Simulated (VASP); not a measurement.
# MgAl16N16 (a cell with a defect) in VASP: notebook

Runs on MgAl16N16 (a cell with a defect). Level: PBE. Tasks: single point.

Everything below comes from runs of VASP 6.6.1. Logs are shortened: lines on timing, memory, paths and dates and some standing lists are left out, and cuts for length are marked.

### Step 1. The cell of the first run

The cell holds a defect, 33 atoms: a = 6.260 Å, b = 6.260 Å, c = 10.035 Å, α = 90.00°, β = 90.00°, γ = 120.00°.

### Step 2. Single point, PBE

File INCAR:

```
SYSTEM = MgAl16N16
ALGO     = Normal         ! electronic algorithm
EDIFF    = 1E-6           ! SCF threshold, eV
ENCUT    = 520            ! plane-wave cutoff, eV
GGA      = PE             ! functional
GGA_COMPAT= .False.      
ISIF     = 2              ! what is computed and relaxed
ISMEAR   = 0              ! smearing method
LASPH    = .True.         ! aspherical terms in the spheres
LCHARG   = .False.        ! write CHGCAR
LREAL    = Auto         
LWAVE    = .False.        ! write WAVECAR
NBANDS   = 87             ! bands
NELM     = 120            ! most SCF steps
PREC     = Accurate       ! precision mode
SIGMA    = 0.01           ! smearing width, eV
```

File KPOINTS:

```
Automatic mesh
0
Gamma
  1 1 1
  0.25 0.25 0.25
```

File POSCAR:

```
MgAl16N16
1.0
    6.2595139415      0.0000000589      0.0000000000
   -3.1297570217      5.4208980593      0.0000000000
    0.0000000000      0.0000000000     10.0348064900
Al N Mg
16 16 1
Direct
    0.3926640054      0.1930357282      0.2459375145
    0.1750292786      0.3460883830      0.5145250814
    0.3314718614      0.1657968485      0.7462461574
    0.1632810689      0.3285742354      1.0036719397
    0.3326606777      0.6677129524      0.2540848643
    0.1723356597      0.8278043746      0.5116868910
    0.3330194942      0.6673133950      0.7629726902
    0.1631955897      0.8368396668      1.0026355918
    0.7992541910      0.2000237223      0.2470820748
    0.6702766072      0.3294201146      0.4797502831
    0.8355313972      0.1649577453      0.7464578866
    0.6649317927      0.3352768185      0.9608843213
    0.8066255347      0.6079713491      0.2455834781
    0.6543690053      0.8252957817      0.5143842478
    0.8343364905      0.6687437192      0.7462099328
    0.6716656813      0.8372758007      1.0035802361
    0.3156088747      0.1608809655      0.4487637050
    0.1624063610      0.3224052570      0.1987151905
    0.3203137449      0.1625911746      0.9324387696
    0.1733570110      0.3407239232      0.6978193523
    0.3325523856      0.6678643500      0.4445131968
    0.1612106579      0.8387104613      0.1958369580
    0.3316281986      0.6686764540      0.9510141489
    0.1706192240      0.8295368143      0.6951360751
    0.8456003643      0.1547261246      0.4550697148
    0.6642092188      0.3358368243      0.1367663765
    0.8362363746      0.1644316652      0.9342121001
    0.6686494886      0.3316475731      0.6877942574
    0.8394153480      0.6845655134      0.4482589485
    0.6778092078      0.8379338400      0.1985525996
    0.8370266294      0.6796297868      0.9324457050
    0.6595447813      0.8271106426      0.6976685337
   -0.0024337442      0.0030938782      0.3351335465
```

Potentials or basis: VASP PAW PBE potentials, release 64 (Al, N, Mg).

The run is started by

```
> cat potpaw_PBE.64/Al/POTCAR potpaw_PBE.64/N/POTCAR potpaw_PBE.64/Mg/POTCAR > POTCAR
> mpirun -np 1 vasp_std > vasp.out
```

OUTCAR:

```text
SYSTEM = MgAl16N16
   EDIFF = 1E-6
   ENCUT = 520
   GGA = PE
   ISIF = 2
   ISMEAR = 0
   LASPH = .True.
   LREAL = Auto
   NELM = 120
   PREC = Accurate

 ion  position               nearest neighbor table
   1  0.393  0.193  0.246-  26 1.84  22 2.01  18 2.03  17 2.08  33 2.32   9 2.52  13 2.59  10 2.79
                             5 3.12   8 3.13   4 3.15   5 3.18  12 3.22   6 3.33
   2  0.175  0.346  0.515-  20 1.84  21 1.88  25 1.89  17 1.89  33 2.59   3 2.96  11 2.97  14 3.00
                             6 3.02   7 3.04  10 3.13   5 3.14  10 3.17   6 3.24  14 3.26
   3  0.331  0.166  0.746-  19 1.87  20 1.87  24 1.89  28 1.92  12 2.81   2 2.96   6 2.98  11 3.10
                            15 3.11   7 3.13   8 3.13   7 3.14   4 3.15  15 3.15  11 3.16  10 3.24
   4  0.163  0.329  0.004-  19 1.89  27 1.90  23 1.92  18 1.96   7 3.03  16 3.08   8 3.08   5 3.11
                            11 3.13   3 3.15   1 3.15  12 3.15   9 3.16  12 3.17   8 3.18  16 3.18
   5  0.333  0.668  0.254-  21 1.91  22 1.95  30 1.95  18 1.95   4 3.11  16 3.11   6 3.11   1 3.12
                             8 3.12  13 3.12  14 3.14   2 3.14   9 3.15   9 3.15  13 3.17   1 3.18
   6  0.172  0.828  0.512-  24 1.84  21 1.86  17 1.92  29 1.92  33 2.60  15 2.98   3 2.98   2 3.02
                            14 3.03   7 3.06   5 3.11  10 3.14  10 3.15  14 3.23   2 3.24   1 3.33
   7  0.333  0.667  0.763-  24 1.89  23 1.89  20 1.89  32 1.89   8 3.03  16 3.03   4 3.03   2 3.04
                            14 3.04   6 3.06   3 3.13  15 3.13  11 3.13  11 3.13  15 3.14   3 3.14
   8  0.163  0.837  0.003-  23 1.90  19 1.90  31 1.90  22 1.94   7 3.03   4 3.08  16 3.08   5 3.12
                            13 3.13   1 3.13  15 3.13   3 3.13  12 3.16  12 3.16  16 3.18   4 3.18
   9  0.799  0.200  0.247-  26 1.84  30 2.06  18 2.06  25 2.15  33 2.32   1 2.52  13 2.53  10 2.72
                             5 3.15   5 3.15  16 3.15   4 3.16  12 3.22
  10  0.670  0.329  0.480-  25 1.91  17 1.95  29 1.95  28 2.09   9 2.72   1 2.79  13 2.79  14 3.13
                             2 3.13   6 3.14   6 3.15   2 3.17  14 3.17  11 3.22   3 3.24  15 3.25
  11  0.836  0.165  0.746-  27 1.88  20 1.90  32 1.90  28 1.90  12 2.84   2 2.97  14 2.97   3 3.10
                            15 3.10  16 3.13   4 3.13   7 3.13   7 3.13  15 3.16   3 3.16  10 3.22
  12  0.665  0.335  0.961-  26 1.76  27 1.87  31 1.89  19 1.89   3 2.81  15 2.81  11 2.84   4 3.15
                            16 3.15   8 3.16   8 3.16  16 3.17   4 3.17  13 3.22   1 3.22   9 3.22
  13  0.807  0.608  0.246-  26 1.84  22 2.01  30 2.03  29 2.08  33 2.32   9 2.53   1 2.59  10 2.79
                             5 3.12   8 3.13  16 3.14   5 3.17  12 3.22   6 3.33
  14  0.654  0.825  0.514-  32 1.84  21 1.88  25 1.89  29 1.89  33 2.59  15 2.96  11 2.97   2 3.00
                             6 3.03   7 3.04  10 3.13   5 3.14  10 3.17   6 3.23   2 3.26
  15  0.834  0.669  0.746-  31 1.87  32 1.87  24 1.89  28 1.92  12 2.81  14 2.96   6 2.98  11 3.10
                             3 3.11   8 3.13   7 3.13   7 3.14  16 3.15   3 3.15  11 3.16  10 3.25
  16  0.672  0.837  0.004-  31 1.89  27 1.91  23 1.92  30 1.96   7 3.03   4 3.08   8 3.08   5 3.11
                            11 3.13  13 3.14  15 3.15  12 3.15   9 3.15  12 3.17   8 3.18   4 3.18
  17  0.316  0.161  0.449-   2 1.89   6 1.92  10 1.95  33 2.07   1 2.08
  18  0.162  0.322  0.199-   5 1.95   4 1.96   1 2.03   9 2.06  33 2.21
  19  0.320  0.163  0.932-   3 1.87  12 1.89   4 1.89   8 1.90
  20  0.173  0.341  0.698-   2 1.84   3 1.87   7 1.89  11 1.90
  21  0.333  0.668  0.445-   6 1.86  14 1.88   2 1.88   5 1.91
  22  0.161  0.839  0.196-   8 1.94   5 1.95  13 2.01   1 2.01  33 2.26
  23  0.332  0.669  0.951-   7 1.89   8 1.90  16 1.92   4 1.92
  24  0.171  0.830  0.695-   6 1.84   7 1.89   3 1.89  15 1.89
  25  0.846  0.155  0.455-  14 1.89   2 1.89  10 1.91  33 2.04   9 2.15
  26  0.664  0.336  0.137-  12 1.76   1 1.84  13 1.84   9 1.84
  27  0.836  0.164  0.934-  12 1.87  11 1.88   4 1.90  16 1.91
  28  0.669  0.332  0.688-  11 1.90  15 1.92   3 1.92  10 2.09
  29  0.839  0.685  0.448-  14 1.89   6 1.92  10 1.95  33 2.07  13 2.08
  30  0.678  0.838  0.199-   5 1.95  16 1.96  13 2.03   9 2.06  33 2.21
  31  0.837  0.680  0.932-  15 1.87  12 1.89  16 1.89   8 1.90
  32  0.660  0.827  0.698-  14 1.84  15 1.87   7 1.89  11 1.90
  33  0.998  0.003  0.335-  25 2.04  29 2.07  17 2.07  18 2.21  30 2.21  22 2.26   9 2.32   1 2.32
                            13 2.32  14 2.59   2 2.59   6 2.60

  LATTYP: Found a hexagonal cell.
 ALAT       =     6.2595139415
 C/A-ratio  =     1.6031287068

  Lattice vectors:

 A1 = (   6.2595139415,   0.0000000589,   0.0000000000)
 A2 = (  -3.1297570217,   5.4208980593,   0.0000000000)
 A3 = (   0.0000000000,   0.0000000000,  10.0348064900)

Analysis of symmetry for initial positions (statically):
=====================================================================
 Subroutine PRICEL returns:
 Original cell was already a primitive cell.

 Routine SETGRP: Setting up the symmetry group for a
 hexagonal supercell.

 Subroutine GETGRP returns: Found  1 space group operations
 (whereof  1 operations were pure point group operations)
 out of a pool of 24 trial point group operations.

The static configuration has the point symmetry C_1 .

Analysis of symmetry for dynamics (positions and initial velocities):
=====================================================================
 Subroutine PRICEL returns:
 Original cell was already a primitive cell.
[... 113 lines left out ...]

  Length of vectors
     0.184471278  0.184471278  0.099653142

  Shift w.r.t. Gamma in fractional coordinates (k-lattice)
     0.250000000  0.250000000  0.250000000

 Subroutine IBZKPT returns following result:
 ===========================================

 Found      6 irreducible k-points:

 Following reciprocal coordinates:
            Coordinates               Weight
  0.250000  0.250000  0.250000      2.000000
 -0.250000  0.500000  0.250000      2.000000
  0.500000  0.250000  0.250000      2.000000
 -0.250000 -0.250000  0.250000      2.000000
  0.250000  0.500000  0.250000      2.000000
  0.500000 -0.250000  0.250000      2.000000
   k-points           NKPTS =      6   k-points in BZ     NKDIM =      6   number of bands    NBANDS=     87
   number of dos      NEDOS =    301   number of ions     NIONS =     33
   total plane-waves  NPLWV = 184320
   dimension x,y,z NGX =    48 NGY =   48 NGZ =   80
   dimension x,y,z NGXF=    96 NGYF=   96 NGZF=  160
   ions per type =              16  16   1
   NGX,Y,Z   is equivalent  to a cutoff of  12.75, 12.75, 13.25 a.u.
   NGXF,Y,Z  is equivalent  to a cutoff of  25.50, 25.50, 26.51 a.u.
 SYSTEM =  MgAl16N16
   PREC   = accura    normal or accurate (medium, high low for compatibility)
   ISTART =      0    job   : 0-new  1-cont  2-samecut
   ICHARG =      2    charge: 1-file 2-atom 10-const
   ISPIN  =      1    spin polarized calculation?
   LNONCOLLINEAR =      F non collinear calculations
   LSORBIT =      F    spin-orbit coupling
   LASPH  =      T    aspherical Exc in radial PAW
   ENCUT  =  520.0 eV  38.22 Ry    6.18 a.u.  11.64 11.64 18.66*2*pi/ulx,y,z
   NELM   =    120;   NELMIN=  2; NELMDL= -5     # of ELM steps
   EDIFF  = 0.1E-05   stopping-criterion for ELM
   LREAL  =      T    real-space projection
   EDIFFG = 0.1E-04   stopping-criterion for IOM
   NSW    =      0    number of steps for IOM
   IBRION =     -1    ionic relax: 0-MD 1-quasi-New 2-CG
   NFREE  =      0    steps in history (QN), initial steepest desc. (CG)
   ISIF   =      2    stress and relaxation
   ISYM   =      2    0-nonsym 1-usesym 2-fastsym
   POTIM  = 0.5000    time-step for ionic-motion
   TEBEG  =    0.0;   TEEND  =   0.0 temperature during run
   PSTRESS=    0.0 pullay stress
   NELECT =     130.0000    total number of electrons
   NUPDOWN=      -1.0000    fix difference up-down
   EMIN   =  10.00;   EMAX   =-10.00  energy-range for DOS
   EFERMI =   0.00;   METHOD = LEGACY
   ISMEAR =     0;   SIGMA  =   0.01  broadening in eV -4-tet -1-fermi 0-gaus
   EFERMI_NEDOS =   21; number of points for ismear=-14 and -15
   IALGO  =     38    algorithm
   IMIX   =      4    mixing-type and parameters
     AMIX     =   0.40;   BMIX     =  1.00
     AMIX_MAG =   1.60;   BMIX_MAG =  1.00
  volume/ion in A,a.u.               =      10.32        69.63
  Fermi-wavevector in a.u.,A,eV,Ry     =   1.187633  2.244301 19.190645  1.410473
  Thomas-Fermi vector in A             =   2.323780
   LORBIT       =      0    0 simple, 1 ext, 2 COOP (PROOUT), +10 PAW based schemes
   GGA     = PE    functional components
   LHFCALC =     F    Hartree Fock is set to
   AEXX    =    0.0000 exact exchange contribution
   IVDW    =     0    specifies the selected vdW correction
   LEPSILON=     F    determine dielectric tensor
   LRPA    =     F    only Hartree local field effects (RPA)
 non-spin polarized calculation
 Gauss-broadening in eV      SIGMA  =   0.01
  energy-cutoff  :      520.00
  volume of cell :      340.50
 maximum number of plane-waves:      9148
 NGX is ok and might be reduce to    48
   NGX = 23   NGY = 23   NGZ = 37

 number of electron     130.0000003 magnetization

 Free energy of the ion-electron system (eV)
  ---------------------------------------------------
  ext. energy  EPLUGINS =         0.00000000
  ---------------------------------------------------
  free energy    TOTEN  =      -234.04343260 eV

  energy without entropy =     -234.04343260  energy(sigma->0) =     -234.04343260

 E-fermi :   9.4884     XC(G=0): -11.0188

 val. band max:        9.3903258312   @ k =   0.5000  -0.2500   0.2500
 cond. band min:      10.6744943991   @ k =  -0.2500  -0.2500   0.2500
 fundamental gap:      1.2841685678
 Fermi energy:         9.4884484636

 k-point     1 :       0.2500    0.2500    0.2500
  band No.  band energies     occupation
      1      -8.3967      2.00000
      2      -7.9677      2.00000
      3      -7.8101      2.00000
      4      -7.6625      2.00000
      5      -7.3816      2.00000
      6      -7.3489      2.00000
[... 469 lines left out ...]
     76      13.1872      0.00000
     77      13.4172      0.00000
 [bands above 77 left out]

------------------------ aborting loop because EDIFF is reached ----------------------------------------

  FORCE on cell =-STRESS in cart. coord.  units (eV):
  Direction    XX          YY          ZZ          XY          YZ          ZX
  --------------------------------------------------------------------------------------
  -------------------------------------------------------------------------------------
  Total       10.3897713      8.0900921     26.6462872     -1.9004342     -0.4069267      0.5232372
  in kB       48.8872622     38.0665215    125.3794703     -8.9421628     -1.9147230      2.4620017
  external PRESSURE =      70.7777514 kB  Pullay stress =       0.0000000 kB

 VOLUME and BASIS-vectors are now :
 -----------------------------------------------------------------------------
  energy-cutoff  :      520.00
  volume of cell :      340.50
      direct lattice vectors                 reciprocal lattice vectors
     6.259513941  0.000000059  0.000000000     0.159756812  0.092235641  0.000000000
    -3.129757022  5.420898059  0.000000000    -0.000000002  0.184471278  0.000000000
     0.000000000  0.000000000 10.034806490     0.000000000  0.000000000  0.099653142

 POSITION                                       TOTAL-FORCE (eV/Angst)
 -----------------------------------------------------------------------------------
      1.85373      1.04643      2.46794         0.071880      0.066684      0.014135
      0.01243      1.87611      5.16316        -0.105010      0.055869      0.014600
      1.55595      0.89877      7.48844         0.135563     -0.108000     -0.037486
     -0.00630      1.78117      0.03685        -0.127366      0.067183      0.045326
     -0.00749      3.61960      2.54969         0.105219     -0.075792      0.001189
     -1.51209      4.48744      5.13468        -0.153741      0.089978      0.055773
[... 25 lines left out ...]
      1.53977      4.48368      7.00097        -0.139072      0.164037     -0.079846
      6.23460      0.01677      3.36300         0.068517     -0.037880     -0.009670
 -----------------------------------------------------------------------------------
    total drift:                               -0.014570      0.006502     -0.000898

  FREE ENERGIE OF THE ION-ELECTRON SYSTEM (eV)
  ---------------------------------------------------
  free  energy   TOTEN  =      -234.0434325977 eV

  energy  without entropy=     -234.0434325977  energy(sigma->0) =     -234.04343260
```

It took 10 min on 1 thread of Intel Xeon 8259CL, shared host; peak memory 0.49 GiB.

Results:

```
Free energy            : -234.0434 eV
Pressure               : 7.1 GPa
Largest force          : 0.284 eV/Å
Band gap on the k mesh : 1.28 eV
```

Forces in eV/Å, atoms in the order of the input:
```
Al   0.072  0.067  0.014
Al  -0.105  0.056  0.015
Al   0.136 -0.108 -0.037
Al  -0.127  0.067  0.045
Al   0.105 -0.076  0.001
Al  -0.154  0.090  0.056
Al   0.076 -0.045 -0.005
Al  -0.112  0.053 -0.078
Al   0.061 -0.017 -0.018
Al  -0.178  0.115 -0.016
Al   0.108 -0.067  0.034
Al  -0.100  0.050 -0.016
Al  -0.002 -0.102  0.016
Al  -0.106  0.055  0.017
Al   0.156 -0.060 -0.026
Al  -0.119  0.073  0.035
N    0.118 -0.256  0.037
N   -0.139  0.037 -0.104
N    0.198 -0.053  0.068
N   -0.227  0.053 -0.091
N    0.142 -0.087 -0.035
N   -0.070  0.040  0.231
N    0.164 -0.098  0.005
N   -0.110  0.057  0.043
N    0.040 -0.010  0.019
N   -0.106  0.080 -0.040
N    0.199 -0.130 -0.117
N   -0.200  0.115  0.018
N    0.278 -0.007  0.053
N   -0.100  0.097 -0.098
N    0.175 -0.115  0.064
N   -0.139  0.164 -0.080
Mg   0.069 -0.038 -0.010
```

Stress tensor (GPa, compression positive):
```
 4.89 -0.89  0.25
-0.89  3.81 -0.19
 0.25 -0.19 12.54
```

Caveat: the k points lie up to 1.16 Å⁻¹ apart.

(Continued in part 2 of 2.)
